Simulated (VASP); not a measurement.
# CuPd (Pm-3m) in VASP: a series of runs

One crystal, CuPd, is run at these levels: PBEsol; tasks: electric field gradients.

All numbers are computed with VASP 6.6.1; they aren't measurements. Logs are shortened: lines on timing, memory, paths and dates and some standing lists are left out, and cuts for length are marked.

## (1) The undisturbed crystal

The structure is cubic, space group Pm-3m (No. 221). Conventional cell: a = 2.988 Å, b = 2.988 Å, c = 2.988 Å, α = 90.00°, β = 90.00°, γ = 90.00°. Cu (site symmetry m-3m) is surrounded by 8 Pd at 2.59 Å. Pd (site symmetry m-3m) is surrounded by 8 Cu at 2.59 Å.

## (2) Electric field gradients, PBEsol (volume scaled by 1.01, crystal datasets)

INCAR reads:

```
PREC = Accurate
ENCUT = 520
EDIFF = 1E-8
ISMEAR = -1
SIGMA = 0.05
LREAL = F
LASPH = T
NELM = 80
ALGO = Normal
ISIF = 2
LWAVE = F
LCHARG = F
GGA = PS
LEFG = T
NBANDS = 18
```

KPOINTS reads:

```
regular mesh
0
Gamma
  14 14 14
```

POSCAR reads:

```
CuPd
1.0
    2.9979269832      0.0000000000      0.0000000000
    0.0000000000      2.9979269832      0.0000000000
    0.0000000000      0.0000000000      2.9979269832
Cu Pd
1 1
Direct
    0.0000000000      0.0000000000      0.0000000000
    0.5000000000      0.5000000000      0.5000000000
```

Potentials or basis: VASP PAW PBE potentials, release 64 (Cu, Pd).

On the command line:

```sh
$ cat potpaw_PBE.64/Cu/POTCAR potpaw_PBE.64/Pd/POTCAR > POTCAR
$ mpirun -np 1 vasp_std > vasp.out
```

OUTCAR:

```text
PREC = Accurate
   ENCUT = 520
   EDIFF = 1E-8
   ISMEAR = -1
   LREAL = F
   LASPH = T
   NELM = 80
   ISIF = 2
   GGA = PS

 ion  position               nearest neighbor table
   1  0.000  0.000  0.000-   2 2.60   2 2.60   2 2.60   2 2.60   2 2.60   2 2.60   2 2.60   2 2.60

   2  0.500  0.500  0.500-   1 2.60   1 2.60   1 2.60   1 2.60   1 2.60   1 2.60   1 2.60   1 2.60

  LATTYP: Found a simple cubic cell.
 ALAT       =     2.9979269832

  Lattice vectors:

 A1 = (   2.9979269832,   0.0000000000,   0.0000000000)
 A2 = (   0.0000000000,   2.9979269832,   0.0000000000)
 A3 = (   0.0000000000,   0.0000000000,   2.9979269832)

Analysis of symmetry for initial positions (statically):
=====================================================================
 Subroutine PRICEL returns:
 Original cell was already a primitive cell.

 Routine SETGRP: Setting up the symmetry group for a
 simple cubic supercell.

 Subroutine GETGRP returns: Found 48 space group operations
 (whereof 48 operations were pure point group operations)
 out of a pool of 48 trial point group operations.

The static configuration has the point symmetry O_h .

Analysis of symmetry for dynamics (positions and initial velocities):
=====================================================================
 Subroutine PRICEL returns:
 Original cell was already a primitive cell.

 Routine SETGRP: Setting up the symmetry group for a
 simple cubic supercell.

 Subroutine GETGRP returns: Found 48 space group operations
 (whereof 48 operations were pure point group operations)
 out of a pool of 48 trial point group operations.

The dynamic configuration has the point symmetry O_h .

 Subroutine INISYM returns: Found 48 space group operations
 (whereof 48 operations are pure point group operations),
 and found     1 'primitive' translations

----------------------------------------------------------------------------------------

                                     Primitive cell

  volume of cell :      26.9441

  direct lattice vectors                    reciprocal lattice vectors
     2.997926983  0.000000000  0.000000000     0.333563828  0.000000000  0.000000000
     0.000000000  2.997926983  0.000000000     0.000000000  0.333563828  0.000000000
     0.000000000  0.000000000  2.997926983     0.000000000  0.000000000  0.333563828

  length of vectors
     2.997926983  2.997926983  2.997926983     0.333563828  0.333563828  0.333563828

  position of ions in fractional coordinates (direct lattice)
     0.000000000  0.000000000  0.000000000
     0.500000000  0.500000000  0.500000000

  ion indices of the primitive-cell ions
   primitive index   ion index
                 1           1
                 2           2

----------------------------------------------------------------------------------------

 KPOINTS: regular mesh

Automatic generation of k-mesh.
 Grid dimensions read from file:
 generate k-points for:   14   14   14

 Generating k-lattice:

  Cartesian coordinates                     Fractional coordinates (reciprocal lattice)
     0.023825988  0.000000000  0.000000000     0.071428571  0.000000000  0.000000000
     0.000000000  0.023825988  0.000000000     0.000000000  0.071428571  0.000000000
     0.000000000  0.000000000  0.023825988     0.000000000  0.000000000  0.071428571

  Length of vectors
     0.023825988  0.023825988  0.023825988

  Shift w.r.t. Gamma in fractional coordinates (k-lattice)
     0.000000000  0.000000000  0.000000000

 Subroutine IBZKPT returns following result:
 ===========================================

 Found    120 irreducible k-points:

 Following reciprocal coordinates:
            Coordinates               Weight
  0.000000  0.000000  0.000000      1.000000
  0.071429  0.000000  0.000000      6.000000
  0.142857  0.000000  0.000000      6.000000
  0.214286  0.000000  0.000000      6.000000
  0.285714  0.000000  0.000000      6.000000
  0.357143  0.000000  0.000000      6.000000
[... 16 lines left out ...]
  0.285714  0.214286  0.000000     24.000000
  0.357143  0.214286  0.000000     24.000000
 [... further k-points ...]
   k-points           NKPTS =    120   k-points in BZ     NKDIM =    120   number of bands    NBANDS=     18
   number of dos      NEDOS =    301   number of ions     NIONS =      2
   total plane-waves  NPLWV =  13824
   dimension x,y,z NGX =    24 NGY =   24 NGZ =   24
   dimension x,y,z NGXF=    48 NGYF=   48 NGZF=   48
   ions per type =               1   1
   NGX,Y,Z   is equivalent  to a cutoff of  13.31, 13.31, 13.31 a.u.
   NGXF,Y,Z  is equivalent  to a cutoff of  26.62, 26.62, 26.62 a.u.
 SYSTEM =  unknown system
   PREC   = accura    normal or accurate (medium, high low for compatibility)
   ISTART =      0    job   : 0-new  1-cont  2-samecut
   ICHARG =      2    charge: 1-file 2-atom 10-const
   ISPIN  =      1    spin polarized calculation?
   LNONCOLLINEAR =      F non collinear calculations
   LSORBIT =      F    spin-orbit coupling
   LASPH  =      T    aspherical Exc in radial PAW
   ENCUT  =  520.0 eV  38.22 Ry    6.18 a.u.   5.57  5.57  5.57*2*pi/ulx,y,z
   NELM   =     80;   NELMIN=  2; NELMDL= -5     # of ELM steps
   EDIFF  = 0.1E-07   stopping-criterion for ELM
   LREAL  =      F    real-space projection
   EDIFFG = 0.1E-06   stopping-criterion for IOM
   NSW    =      0    number of steps for IOM
   IBRION =     -1    ionic relax: 0-MD 1-quasi-New 2-CG
   NFREE  =      0    steps in history (QN), initial steepest desc. (CG)
   ISIF   =      2    stress and relaxation
   ISYM   =      2    0-nonsym 1-usesym 2-fastsym
   POTIM  = 0.5000    time-step for ionic-motion
   TEBEG  =    0.0;   TEEND  =   0.0 temperature during run
   PSTRESS=    0.0 pullay stress
   NELECT =      21.0000    total number of electrons
   NUPDOWN=      -1.0000    fix difference up-down
   EMIN   =  10.00;   EMAX   =-10.00  energy-range for DOS
   EFERMI =   0.00;   METHOD = LEGACY
   ISMEAR =    -1;   SIGMA  =   0.05  broadening in eV -4-tet -1-fermi 0-gaus
   EFERMI_NEDOS =   21; number of points for ismear=-14 and -15
   IALGO  =     38    algorithm
   IMIX   =      4    mixing-type and parameters
     AMIX     =   0.40;   BMIX     =  1.00
     AMIX_MAG =   1.60;   BMIX_MAG =  1.00
  volume/ion in A,a.u.               =      13.47        90.91
  Fermi-wavevector in a.u.,A,eV,Ry     =   1.506585  2.847032 30.882468  2.269797
  Thomas-Fermi vector in A             =   2.617283
   LORBIT       =      0    0 simple, 1 ext, 2 COOP (PROOUT), +10 PAW based schemes
   GGA     = PS    functional components
   LHFCALC =     F    Hartree Fock is set to
   AEXX    =    0.0000 exact exchange contribution
   IVDW    =     0    specifies the selected vdW correction
   LEPSILON=     F    determine dielectric tensor
   LRPA    =     F    only Hartree local field effects (RPA)
 non-spin polarized calculation
  energy-cutoff  :      520.00
  volume of cell :       26.94
 maximum number of plane-waves:       740
 NGX is ok and might be reduce to    24
   NGX = 11   NGY = 11   NGZ = 11

 number of electron      21.0000020 magnetization

 Free energy of the ion-electron system (eV)
  ---------------------------------------------------
  ext. energy  EPLUGINS =         0.00000000
  ---------------------------------------------------
  free energy    TOTEN  =       -10.48210476 eV

  energy without entropy =      -10.46923612  energy(sigma->0) =      -10.47567044

 E-fermi :   8.0241     XC(G=0): -13.0680

 val. band max:        8.0199822588   @ k =   0.3571   0.3571   0.0000
 cond. band min:       8.0247338284   @ k =   0.5000   0.4286   0.0000
 fundamental gap:      0.0047515696
 Fermi energy:         8.0240676665

 k-point     1 :       0.0000    0.0000    0.0000
  band No.  band energies     occupation
      1       0.3022      2.00000
      2       3.5947      2.00000
      3       3.5947      2.00000
      4       5.6448      2.00000
      5       5.6448      2.00000
      6       5.6448      2.00000
[... 10 lines left out ...]
     17      24.7880      0.00000
     18      30.0207      0.00000

 k-point     2 :       0.0714    0.0000    0.0000
  band No.  band energies     occupation
      1       0.3998      2.00000
      2       3.6333      2.00000
      3       3.6437      2.00000
      4       5.6439      2.00000
      5       5.6439      2.00000
      6       5.6699      2.00000
[... 10 lines left out ...]
     17      25.2978      0.00000
     18      29.8321      0.00000
[... 442 lines left out ...]
 k-point    24 :       0.3571    0.2143    0.0000
  band No.  band energies     occupation
      1       2.8897      2.00000
      2       4.1150      2.00000
      3       4.9866      2.00000
      4       5.1531      2.00000
      5       5.7090      2.00000
      6       5.7174      2.00000
[... 10 lines left out ...]
     17      26.8391      0.00000
     18      27.3998      0.00000

 [... further k-points ...]
[... 5 lines left out ...]
  --------------------------------------------------------------------------------------
  -------------------------------------------------------------------------------------
  Total       -0.9955996     -0.9955996     -0.9955996      0.0000000      0.0000000     -0.0000000
  in kB      -59.2014219    -59.2014219    -59.2014219      0.0000000      0.0000000     -0.0000000
  external PRESSURE =     -59.2014219 kB  Pullay stress =       0.0000000 kB

 VOLUME and BASIS-vectors are now :
 -----------------------------------------------------------------------------
  energy-cutoff  :      520.00
  volume of cell :       26.94
      direct lattice vectors                 reciprocal lattice vectors
     2.997926983  0.000000000  0.000000000     0.333563828  0.000000000  0.000000000
     0.000000000  2.997926983  0.000000000     0.000000000  0.333563828  0.000000000
     0.000000000  0.000000000  2.997926983     0.000000000  0.000000000  0.333563828

 POSITION                                       TOTAL-FORCE (eV/Angst)
 -----------------------------------------------------------------------------------
      0.00000      0.00000      0.00000         0.000000      0.000000      0.000000
      1.49896      1.49896      1.49896         0.000000      0.000000      0.000000
 -----------------------------------------------------------------------------------
    total drift:                                0.000000      0.000000     -0.000000

  FREE ENERGIE OF THE ION-ELECTRON SYSTEM (eV)
  ---------------------------------------------------
  free  energy   TOTEN  =       -10.4821047556 eV

  energy  without entropy=      -10.4692361171  energy(sigma->0) =      -10.47567044

 Electric field gradients (V/A^2)
---------------------------------------------------------------------
 ion       V_xx      V_yy      V_zz      V_xy      V_xz      V_yz
---------------------------------------------------------------------
   1      -0.000     0.000     0.000    -0.000     0.000     0.000
   2       0.000     0.000     0.000    -0.000    -0.000    -0.000
---------------------------------------------------------------------

 Electric field gradients after diagonalization (V/A^2)
 (convention: |V_zz| > |V_xx| > |V_yy|)
----------------------------------------------------------------------
 ion       V_xx      V_yy      V_zz     asymmetry (V_yy - V_xx)/ V_zz
----------------------------------------------------------------------
   1       0.000     0.000    -0.000       0.884
   2       0.000     0.000     0.000      -0.088
----------------------------------------------------------------------

           NMR quadrupolar parameters

 Cq : quadrupolar parameter    Cq=e*Q*V_zz/h
 eta: asymmetry parameters     (V_yy - V_xx)/ V_zz
 Q  : nuclear electric quadrupole moment in mb (millibarn)
----------------------------------------------------------------------
 ion       Cq(MHz)       eta       Q (mb)
----------------------------------------------------------------------
   1      -0.000       0.884       1.000
   2       0.000      -0.088       1.000
----------------------------------------------------------------------
```

Run time: 19 s. Hardware: 1 thread of Intel Xeon 6975P-C (Granite Rapids), shared host; peak memory 0.18 GiB.

Results:

```yaml
Free_energy: -10.4821 eV
Pressure: -5.9 GPa
Band_gap_on_the_k_mesh: none (metal or under the smearing width)
```

Electric field gradients, principal values (V/Å²):
| atom | Vxx | Vyy | Vzz |
| --- | --- | --- | --- |
| 1 Cu | 0.000 | 0.000 | 0.000 |
| 2 Pd | 0.000 | 0.000 | 0.000 |

Caveat: the PAW data sets were made with another functional, which shifts forces and pressure a little.

[end of part 1 of 2]
